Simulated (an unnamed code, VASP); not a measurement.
# ZnS in two plane-wave programs

Wanted: the spread between two codes on one cell, functional and k mesh. Of the first pair: The structure shown is the end of the unnamed-code relaxation below.

Method: plane waves, with VASP 6.6.1 beside it; LDA, in the unnamed code.

## 1. The starting structure

It takes space group I-4m2 (No. 119, tetragonal). The conventional cell has a = 3.783 Å, b = 3.783 Å, c = 5.231 Å, α = 90.00°, β = 90.00°, γ = 90.00°. Nearest to S lie 4 Zn at 2.30 Å. Nearest to Zn lie 4 S at 2.30 Å. Farther neighbours and most contacts between anions are not listed.

## 2. The unnamed code: relaxation, LDA

The unnamed code runs on its PAW soft_1 files.

This run makes the geometry at which the two programs are then compared.

File input.yaml:

```yaml
crystal:
  lattice:
    - [0.0, 2.6748413516, 2.6483577738]
    - [2.6748413516, 0.0, 2.6483577738]
    - [2.6748413516, 2.6748413516, 0.0]
  atoms:
    - { symbol: S, position: [0.0, 0.0, 0.0] }
    - { symbol: Zn, position: [0.75, 0.75, 0.75] }
  conventional_axes: [[-1, 1, 1], [1, -1, 1], [1, 1, -1]]
kpoints:
  mp_grid: { grid: [12, 12, 12] }
hamiltonian:
  xc: lda
  pseudopotentials: { kind: paw, paw: { folder: soft_1 }, xc_functional: pbe }
scf:
  occupations: { method: fixed }
output:
  forces: true
  stress: true
  eigenvalues: true
relax:
  adjacent_minimum: "off"
  f_tol: 0.001
  max_steps: 60
  cell: { stress_tol: 0.01, fix: [a, b, gamma] }
```

The run is started by

```bash
> dft run input.yaml --threads 4 --pin off --max-ram 10240MiB --backend cpu --events-out ev --progress --plain --runs-dir out
```

Numbers of over 12 decimals in the logs are rounded to 6 here.

The log of the run:

```text
Engine: dft, aarch64-unknown-linux-gnu
Pseudopotentials: kind: paw
Pseudopotential: S, paw, valence charge 6, recommended cutoff 420 eV (normal), soft_1/S.paw
Pseudopotential: Zn, paw, valence charge 12, recommended cutoff 420 eV (normal), soft_1/Zn.paw
Functional definition: SPW92
  exchange = slater_x
  correlation = pw_c
Crystal: 2 atoms, lattice volume = 37.897 Å³
Basis set: ecut = 420 eV, 725 PW (Γ)
Bands: 13, of which v1, the nominal top of the filled ones, is band 9 counted from 1 (8 counted from 0)
Symmetry: 8 space group operations
Space group: I-4m2 (ITA 119), of the structure as read, at distance tolerance 3.4e-5 Å
k-points: 163 of 1728 (time reversal used)
Non-local potential: S, projectors of the file, l = 0: 2, l = 1: 2, l = 2: 1
Non-local potential: Zn, projectors of the file, l = 0: 2, l = 1: 2, l = 2: 3, l = 3: 1
PAW form: soft (Blöchl's): semilocal exchange-correlation on the pseudo side does not see the compensation charge
PAW frozen core: S, regenerated for the run's functional, and the local potential with it (the file was generated under x = pbe(κ = 0.804, μ = 0.219515), c = pbe(β = 0.066725))
PAW frozen core: Zn, regenerated for the run's functional, and the local potential with it (the file was generated under x = pbe(κ = 0.804, μ = 0.219515), c = pbe(β = 0.066725))
PAW one-centre angular grid: S, 110 points (default); XC on 64 Gauss nodes
PAW one-centre angular grid: Zn, 590 points (default); XC on 64 Gauss nodes
Initial density: superposition of atomic densities (chi_scale 0.1, normalization cell, long waves kept (reshape's long-wave potential 0.00 eV rms))
Initial wavefunctions: pseudopotential atomic-orbital guess
Functional: x = slater, c = lda
SCF iter   1: F=—  HF=-4117.541160 eV  |F-HF|=—  |Δ(HF+E_count)|=         —  Δρ=3.82e-2  dr2=3.37e-1  ethr=3.10e-3  ⟨swp⟩=5.1  Hψ=12699  notcnv=0  defer=310
preconditioner: auto → none  [insulator: Δε(μ)=2.259 eV  Ē_g=12.695 eV  n_scr=14 (ndim 8)  ℏωp=25.6 eV  f_vac=0.000  ε∞_Penn≈5.1]
SCF iter   2: F=—  HF=-4117.454904 eV  |F-HF|=—  |Δ(HF+E_count)|=   8.63e-2  Δρ=1.45e-2  dr2=4.14e-2  ethr=1.87e-3  ⟨swp⟩=2.0  Hψ=5002  notcnv=0  defer=313
SCF iter   3: F=—  HF=-4117.443128 eV  |F-HF|=—  |Δ(HF+E_count)|=   1.18e-2  Δρ=9.67e-3  dr2=1.73e-2  ethr=2.30e-4  ⟨swp⟩=2.0  Hψ=3755  notcnv=0  defer=320
SCF iter   4: F=—  HF=-4117.438511 eV  |F-HF|=—  |Δ(HF+E_count)|=   4.62e-3  Δρ=2.25e-3  dr2=1.29e-3  ethr=9.62e-5  ⟨swp⟩=2.0  Hψ=5054  notcnv=0  defer=324
SCF iter   5: F=—  HF=-4117.438354 eV  |F-HF|=—  |Δ(HF+E_count)|=   1.57e-4  Δρ=6.20e-4  dr2=8.23e-5  ethr=7.14e-6  ⟨swp⟩=2.2  Hψ=3570  notcnv=0  defer=325
SCF iter   6: F=—  HF=-4117.438369 eV  |F-HF|=—  |Δ(HF+E_count)|=   1.46e-5  Δρ=1.16e-4  dr2=2.24e-6  ethr=4.57e-7  ⟨swp⟩=2.4  Hψ=3574  notcnv=0  defer=2
SCF iter   7: F=-4117.438368 eV  HF=-4117.438369 eV  |F-HF|=6.98e-8  |Δ(HF+E_count)|=   3.16e-7  Δρ=1.63e-5  dr2=4.87e-8  ethr=5.56e-10  ⟨swp⟩=6.7  Hψ=15661  notcnv=0
SCF 1 converged in 7 iterations: F = -4117.438368 eV  dr2 = 4.87e-8
  greatest PAW one-centre occupation: 0.983 electrons in one spin orbital (limit 2), on the Zn atom at site 1 (counted from 0), in its partial waves of l = 2
relax step   1: F+E_penalty+E_count = -4117.43836848 eV  Δ(F+E_penalty+E_count) = +0.000e0 eV  max|allowed force component| = 1.596e-16 eV/Å  Δτ_max = 0.0000 Å  P = -1.654 GPa  Ω = 37.897 Å³  fix = [a, b, gamma]  reactions: a -1.804, b -1.804 GPa  (7 SCF iters, dr2 threshold 1.00e-7 eV, accepted)
[...]
relax step   2: F+E_penalty+E_count = -4117.44006286 eV  Δ(F+E_penalty+E_count) = -1.694e-3 eV  max|allowed force component| = 1.110e-16 eV/Å  Δτ_max = 0.0000 Å  P = -1.104 GPa  Ω = 37.636 Å³  energy of the carried Pulay correction = +9.631e-5 eV  fix = [a, b, gamma]  reactions: a -1.354, b -1.354 GPa  (4 SCF iters, dr2 threshold 2.00e-7 eV, accepted)
[...]
relax step   3: F+E_penalty+E_count = -4117.44053409 eV  Δ(F+E_penalty+E_count) = -4.712e-4 eV  max|allowed force component| = 6.939e-17 eV/Å  Δτ_max = 0.0000 Å  P = -0.648 GPa  Ω = 37.425 Å³  energy of the carried Pulay correction = +1.744e-4 eV  fix = [a, b, gamma]  reactions: a -0.976, b -0.976 GPa  (4 SCF iters, dr2 threshold 2.00e-7 eV, accepted)
[...]
relax step   4: F+E_penalty+E_count = -4117.44035495 eV  Δ(F+E_penalty+E_count) = +1.791e-4 eV  max|allowed force component| = 8.327e-17 eV/Å  Δτ_max = 0.0000 Å  P = -0.648 GPa  Ω = 37.425 Å³  fix = [a, b, gamma]  reactions: a -0.976, b -0.976 GPa  stress off target by 6.60e-3 GPa on what of the cell is left free  SCF on the basis re-selected at this cell (its energy is not comparable with the rows above)  (7 SCF iters)
basis re-selected at this cell: Δ(F+E_penalty+E_count) = +1.791e-4 eV, ΔP = -0.001 GPa vs the last step (what re-selecting the basis moved, of the pressure what is left beyond the Pulay correction that the steps carried, after the strain that the cell walked since its last selection, with what the two solves' SCF thresholds leave and, on support functions, any second-order correction that the steps lacked; it is no m [...]
SCF converged after 7 iterations
Free energy (F): -4117.440355 eV
Harris-Foulkes:  -4117.440355 eV  (|F-HF|=1.82e-12)
Internal energy: -4117.440355 eV  (E = F + TS)
E sigma→0 (E₀):  -4117.440355 eV
Fermi energy:    6.248553 eV
--- Per-component energies (eV) ---
  E_band       = 7.184643
  E_kinetic    = 255.580617
  E_local      = -2237.751995  (includes V_loc(G=0)·N_el)
  E_nonlocal   = 857.477318
  E_hartree    = 849.902291
  E_xc         = -166.718327
  E_vxc        = -135.565221  (∫ρ·V_xc dr)
  E_paw        = -2401.937802  (= ΣΔE_a)
  E_vpaw       = -432.360386  (= ΣTr[D̂ρ^β])
  E_aug_tail   = -0.000260  (compensation charges beyond the density's cutoff)
  E_ewald      = -1275.702539
  E_core_change = 1.710341  (= ΣΔE_core)
  E_smearing   = -0.000000  (= −TS)
  E_closure    = 0.000000  (closes the sum)
  Σ components = -4117.440355   (vs F -4117.440355, Δ=0.00e0)
--- Forces (eV/Å), atoms counted from 1 ---
  atom   1  S      0.00000000     0.00000000     0.00000000
  atom   2  Zn     0.00000000     0.00000000    -0.00000000
  max |Σ_I F_I| component: 2.26e-17 eV/Å
--- Stress (GPa, compression-positive) ---
       -0.975926      -0.000000      -0.000000
       -0.000000      -0.975926      -0.000000
       -0.000000      -0.000000       0.006600
  P = ⅓ Tr σ = -0.6484 GPa (-6.484 kbar)
--- Band table (eV; the first three rows and the last of 163) ---
  k-point 0: bands = [... 5 lower, 0.0358, 6.1683, 6.1683, 6.2486, 8.2802, 12.3743, 12.3743, 12.3790]
  k-point 1: bands = [... 5 lower, 0.0342, 5.5578, 6.0881, 6.1495, 8.7698, 12.3041, 12.5020, 12.5152]
  k-point 2: bands = [... 5 lower, 0.0318, 4.3886, 5.8825, 5.9581, 9.4005, 12.3964, 12.7853, 12.8357]
  k-point 162: bands = [... 5 lower, 0.3005, 1.4077, 3.6657, 3.6657, 9.1838, 9.9126, 17.4338, 18.2563]
--- Relaxed structure (3 steps of the walk, 3 accepted, 1 SCFs on fresh bases) ---
  F+E_penalty+E_count = -4117.44035495 eV   max|allowed force component| = 8.327e-17 eV/Å   (the final SCF, on the basis selected at the relaxed cell)
  cell:  # Å, volume = 37.4254 Å³
    - [9.143466333614503e-19, 2.6748413516, 2.615415]
    - [2.6748413516, 0, 2.615415]
    - [2.6748413516, 2.6748413516, 9.23490099716472e-19]
  atoms:
    - { symbol: S, position: [0, 0, 0] }
    - { symbol: Zn, position: [0.75, 0.75, 0.75] }
```

Run time: 8.7 s. Hardware: 4 threads of Arm Neoverse V2, shared host; peak memory 0.42 GiB.

Reading the cycles: dr2 is the Hartree energy of the density residual (eV), the measure of convergence; HF is the Harris–Foulkes estimate of the energy, which meets the free energy F at convergence.

## 3. VASP: single point, LDA, cell relaxed in part, pair 1

The same cell, functional (in two slightly different forms) and mesh now go to VASP, with its own data sets.

Lines of VASP's logs that name or quote its potential files are left out.

File INCAR:

```
SYSTEM = ZnS
PREC = Accurate
ENCUT = 500
EDIFF = 1E-06
NELM = 120
ISMEAR = 0
SIGMA = 0.01
LREAL = .FALSE.
ALGO = Normal
GGA = CA
NBANDS = 15
LORBIT = 11
LWAVE = .FALSE.
LCHARG = .FALSE.
ISIF = 2
LASPH = .TRUE.
GGA_COMPAT = .FALSE.
EFERMI = MIDGAP
KPAR = 2
```

File POSCAR:

```
ZnS
1.0
    0.0000000000      2.6748413516      2.6154149645
    2.6748413516      0.0000000000      2.6154149645
    2.6748413516      2.6748413516      0.0000000000
S Zn
1 1
Direct
    0.0000000000      0.0000000000      0.0000000000
    0.7500000000      0.7500000000      0.7500000000
```

File KPOINTS:

```
Automatic mesh
0
Gamma
12 12 12
0 0 0
```

Potentials, in the order of the species: S and Zn (LDA family, release 64).

The run is started by

```bash
> mpirun -np 2 vasp_std
```

The log of the run:

```text
[banner, memory and clock lines left out]
running    2 mpi-ranks, on    1 nodes
 distrk:  each k-point on    1 cores,    2 groups
 distr:  one band on    1 cores,    1 groups

 POSCAR found type information on POSCAR S Zn
 POSCAR found :  2 types and       2 ions
 LDA part: xc-table for (Slater(with rela. corr.)+CA(PZ))
 , standard interpolation
 POSCAR, INCAR and KPOINTS ok, starting setup
 FFT: planning ... GRIDC
 FFT: planning ... GRID_SOFT
 FFT: planning ... GRID
 WAVECAR not read
 entering main loop
       N       E                     dE             d eps       ncg     rms          rms(c)
DAV:   1     0.802960153203E+02    0.80296E+02   -0.85357E+03  4890   0.141E+03
DAV:   2    -0.333372237037E+01   -0.83630E+02   -0.78317E+02  5506   0.265E+02
DAV:   3    -0.858554849140E+01   -0.52518E+01   -0.52252E+01  6080   0.636E+01
DAV:   4    -0.864192227539E+01   -0.56374E-01   -0.56352E-01  5940   0.684E+00
DAV:   5    -0.864255538490E+01   -0.63311E-03   -0.63309E-03  6241   0.704E-01    0.755E+00
DAV:   6    -0.824161742611E+01    0.40094E+00   -0.80346E-01  7341   0.337E+01    0.580E+00
DAV:   7    -0.821264691043E+01    0.28971E-01   -0.25246E-01  5863   0.534E+00    0.276E+00
DAV:   8    -0.820654642935E+01    0.61005E-02   -0.56329E-03  7490   0.127E+00    0.634E-01
DAV:   9    -0.820599764289E+01    0.54879E-03   -0.11876E-03  5583   0.266E-01    0.825E-02
DAV:  10    -0.820601311831E+01   -0.15475E-04   -0.83194E-05  6269   0.846E-02    0.194E-02
DAV:  11    -0.820601007092E+01    0.30474E-05   -0.95093E-06  7636   0.666E-02    0.380E-03
DAV:  12    -0.820601018303E+01   -0.11211E-06   -0.11069E-06  3524   0.108E-02
   1 F= -.82060102E+01 E0= -.82060102E+01  d E =0.000000E+00
```

From OUTCAR (step 3):

```text
ion  position               nearest neighbor table
   1  0.000  0.000  0.000-   2 2.30   2 2.30   2 2.30   2 2.30
   2  0.750  0.750  0.750-   1 2.30   1 2.30   1 2.30   1 2.30

  LATTYP: Found a body centered tetragonal cell.
 ALAT       =     3.7827969166
 C/A-ratio  =     1.3827942774

 Subroutine GETGRP returns: Found  8 space group operations
 (whereof  8 operations were pure point group operations)

The static configuration has the point symmetry D_2d.

 Found    163 irreducible k-points:

   k-points           NKPTS =    163   k-points in BZ     NKDIM =    163   number of bands    NBANDS=     15

   dimension x,y,z NGX =    28 NGY =   28 NGZ =   28
   dimension x,y,z NGXF=    56 NGYF=   56 NGZF=   56

   ENCUT  =  500.0 eV  36.75 Ry    6.06 a.u.   6.82  6.82  6.90*2*pi/ulx,y,z

   NELECT =      18.0000    total number of electrons

 k-points in reciprocal lattice and weights: Automatic mesh
   0.00000000  0.00000000  0.00000000       0.001
   0.08333333  0.00000000  0.00000000       0.005
   0.16666667  0.00000000  0.00000000       0.005
   0.25000000  0.00000000  0.00000000       0.005
   0.33333333  0.00000000  0.00000000       0.005
   0.41666667 -0.00000000  0.00000000       0.005
   0.50000000  0.00000000  0.00000000       0.002
   0.08333333  0.08333333  0.00000000       0.001
   0.16666667  0.08333333  0.00000000       0.005
[...]
-0.33333333  0.16666667  0.50000000       0.002
  -0.25000000  0.25000000  0.50000000       0.001

 average (electrostatic) potential at core
       1 -88.8123       2 -37.0992

 E-fermi :   3.5276

 k-point     1 :       0.0000    0.0000    0.0000
  band No.  band energies     occupation
    ...
      5      -3.7441      2.00000
      6      -3.7347      2.00000
      7       2.4118      2.00000
      8       2.4118      2.00000
      9       2.4914      2.00000
     10       4.5639      0.00000
     11       8.6569      0.00000
     12       8.6569      0.00000
     13       8.6608      0.00000
     14      14.0627      0.00000
    ...

 k-point     2 :       0.0833    0.0000    0.0000
  band No.  band energies     occupation
    ...
      5      -3.7449      2.00000
      6      -3.7362      2.00000
      7       1.8040      2.00000
      8       2.3316      2.00000
      9       2.3927      2.00000
     10       5.0503      0.00000
     11       8.5862      0.00000
     12       8.7856      0.00000
     13       8.7986      0.00000
     14      13.7047      0.00000
    ...

 k-point     3 :       0.1667    0.0000    0.0000
  band No.  band energies     occupation
    ...
      5      -3.7450      2.00000
      6      -3.7386      2.00000
      7       0.6348      2.00000
      8       2.1261      2.00000
      9       2.2017      2.00000
     10       5.6792      0.00000
     11       8.6796      0.00000
     12       9.0706      0.00000
     13       9.1213      0.00000
     14      13.2610      0.00000
    ...

  Total       -0.1750095     -0.1750095      0.0539382      0.0000000      0.0000000      0.0000000
  in kB       -7.4921351     -7.4921351      2.3090865      0.0000000      0.0000000      0.0000000
  external PRESSURE =      -4.2250612 kB  Pullay stress =       0.0000000 kB

  energy-cutoff  :      500.00
  volume of cell :       37.43
      direct lattice vectors                 reciprocal lattice vectors
     0.000000000  2.674841352  2.615414965    -0.186926974  0.186926974  0.191174252
     2.674841352  0.000000000  2.615414965     0.186926974 -0.186926974  0.191174252
     2.674841352  2.674841352  0.000000000     0.186926974  0.186926974 -0.191174252

 POSITION                                       TOTAL-FORCE (eV/Angst)
 -----------------------------------------------------------------------------------
      0.00000      0.00000      0.00000        -0.000000     -0.000000     -0.000000
      4.01226      4.01226      3.92312         0.000000      0.000000      0.000000
 -----------------------------------------------------------------------------------
    total drift:                                0.000001      0.000001      0.000001

  FREE ENERGIE OF THE ION-ELECTRON SYSTEM (eV)
  ---------------------------------------------------
  free  energy   TOTEN  =        -8.2060101830 eV

  energy  without entropy=       -8.2060101830  energy(sigma->0) =       -8.20601018

 total charge
# of ion       s       p       d       tot
------------------------------------------
    1        1.312   2.439   0.000   3.752
    2        0.548   0.534   9.804  10.886
--------------------------------------------------
tot          1.861   2.973   9.804  14.638

[... 3 further parts left out ...]
```

The gap is read on the k-mesh alone, so it is an upper bound where the band edges lie off the mesh.

## 4. Differences

Known differences besides the potentials themselves: the two LDA forms differ slightly; fixed occupations in the unnamed code, narrow Gaussian smearing in VASP; the cutoff is 420 eV in the unnamed code and 500 eV in VASP; VASP's log shows a relativistic correction to its local exchange, the unnamed code's none; the unnamed code's pressure holds a Pulay correction, VASP's none. Total energies have different zeros and are not compared.

Compared:

| quantity | unnamed code | VASP | difference |
| --- | --- | --- | --- |
| pressure (GPa) | -0.65 | -0.42 | -0.23 |
| gap on the k mesh (eV) | 2.032 | 2.072 | -0.041 |

A gap on the mesh is an upper bound, since the band edges may lie between its points.

## 5. The unnamed code: relaxation, LDA

This run makes the geometry at which the two programs are then compared. The cell compared in this pair holds 37.69 Å³, against 37.43 Å³ for the pair before.

The structure compared here is the end of the unnamed-code relaxation.

input.yaml, as its differences from that of step 2:

```diff
@@ -2,5 +2,5 @@
   lattice:
-    - [0.0, 2.6748413516, 2.6483577738]
-    - [2.6748413516, 0.0, 2.6483577738]
-    - [2.6748413516, 2.6748413516, 0.0]
+    - [0.0, 2.7013249293, 2.6154149645]
+    - [2.7013249293, 0.0, 2.6154149645]
+    - [2.7013249293, 2.7013249293, 0.0]
   atoms:
```

The run is started by

```bash
> dft run input.yaml --threads 4 --pin off --max-ram 10240MiB --backend cpu --events-out ev --progress --plain --runs-dir out
```

The log of the run:

```text
[...]
Crystal: 2 atoms, lattice volume = 38.170 Å³
Basis set: ecut = 420 eV, 741 PW (Γ)
Bands: 13, of which v1, the nominal top of the filled ones, is band 9 counted from 1 (8 counted from 0)
Symmetry: 8 space group operations
[...]
k-points: 163 of 1728 (time reversal used)
[...]
k-point 162: bands = [... 5 lower, 0.2519, 1.4372, 3.5185, 3.5185, 9.0322, 9.6709, 17.4523, 18.0814]
--- Relaxed structure (3 steps of the walk, 3 accepted, 1 SCFs on fresh bases) ---
[...]
cell:  # Å, volume = 37.6861 Å³
    - [0, 2.7013249293, 2.582247]
    - [2.7013249293, 0, 2.582247]
    - [2.7013249293, 2.7013249293, 0]
  atoms:
    - { symbol: S, position: [0, 0, 0] }
    - { symbol: Zn, position: [0.750000, 0.750000, 0.750000] }
[key lines of the parts left out:]
SCF converged after 7 iterations
Free energy (F): -4117.433679 eV
Fermi energy:    6.199105 eV
P = ⅓ Tr σ = -1.2631 GPa (-12.631 kbar)
```

It took 8.7 s on 4 threads of Arm Neoverse V2, shared host; peak memory 0.42 GiB.

## 6. VASP: single point, LDA, cell relaxed in part, pair 2

The same cell, functional (in two slightly different forms) and mesh now go to VASP, with its own data sets.

INCAR is that of step 3.

File POSCAR:

```
ZnS
1.0
    0.0000000000      2.7013249293      2.5822471564
    2.7013249293      0.0000000000      2.5822471564
    2.7013249293      2.7013249293      0.0000000000
S Zn
1 1
Direct
    0.0000000000      0.0000000000      0.0000000000
    0.7500000000      0.7500000000      0.7500000000
```

KPOINTS is that of step 3.

The run is started by

```bash
> mpirun -np 2 vasp_std
```

The log of the run:

```text
[... set-up lines as in an earlier step ...]
 entering main loop
       N       E                     dE             d eps       ncg     rms          rms(c)
DAV:   1     0.807216227227E+02    0.80722E+02   -0.85205E+03  4890   0.141E+03
DAV:   2    -0.335052011923E+01   -0.84072E+02   -0.78991E+02  5457   0.266E+02
DAV:   3    -0.858067073705E+01   -0.52302E+01   -0.52040E+01  6087   0.635E+01
DAV:   4    -0.863484744843E+01   -0.54177E-01   -0.54160E-01  5940   0.682E+00
[...]
DAV:  10    -0.819983417289E+01   -0.15657E-04   -0.81145E-05  6108   0.836E-02    0.173E-02
DAV:  11    -0.819983119338E+01    0.29795E-05   -0.89250E-06  7636   0.640E-02    0.374E-03
DAV:  12    -0.819983130740E+01   -0.11401E-06   -0.10859E-06  3534   0.982E-03
   1 F= -.81998313E+01 E0= -.81998313E+01  d E =0.000000E+00
```

OUTCAR, selected parts (step 6):

```text
  Total       -0.3924306     -0.3924306      0.0523256      0.0000000      0.0000000      0.0000000
  in kB      -16.6836836    -16.6836836      2.2245556      0.0000000      0.0000000      0.0000000
  external PRESSURE =     -10.3809372 kB  Pullay stress =       0.0000000 kB

 POSITION                                       TOTAL-FORCE (eV/Angst)
 -----------------------------------------------------------------------------------
      0.00000      0.00000      0.00000         0.000000      0.000000     -0.000000
      4.05199      4.05199      3.87337        -0.000000     -0.000000      0.000000
 -----------------------------------------------------------------------------------
    total drift:                                0.000001      0.000001      0.000001

  FREE ENERGIE OF THE ION-ELECTRON SYSTEM (eV)
  ---------------------------------------------------
  free  energy   TOTEN  =        -8.1998313074 eV

  energy  without entropy=       -8.1998313074  energy(sigma->0) =       -8.19983131

[... 1 part as in an earlier step ...]

[... 2 further parts left out ...]
[key lines of the parts left out:]
E-fermi :   3.4621
```

The run ends at a pressure of -1.04 GPa.

[end of part 1 of 2]

[Lines on the potential files, build, host, timing and source positions are cut from VASP's logs without a mark.]

[Logs are printed without paths, hosts, clocks, repeated set-up lines and the standing remarks that a program may print on its own settings, such as how far it seeks lower states.]

[Hosts, paths, dates, database ids (printed as entryN), source tags and the programs' standing remarks are cut or masked in the printed files.]

[VASP runs that did not converge can be left out without a line of their own.]
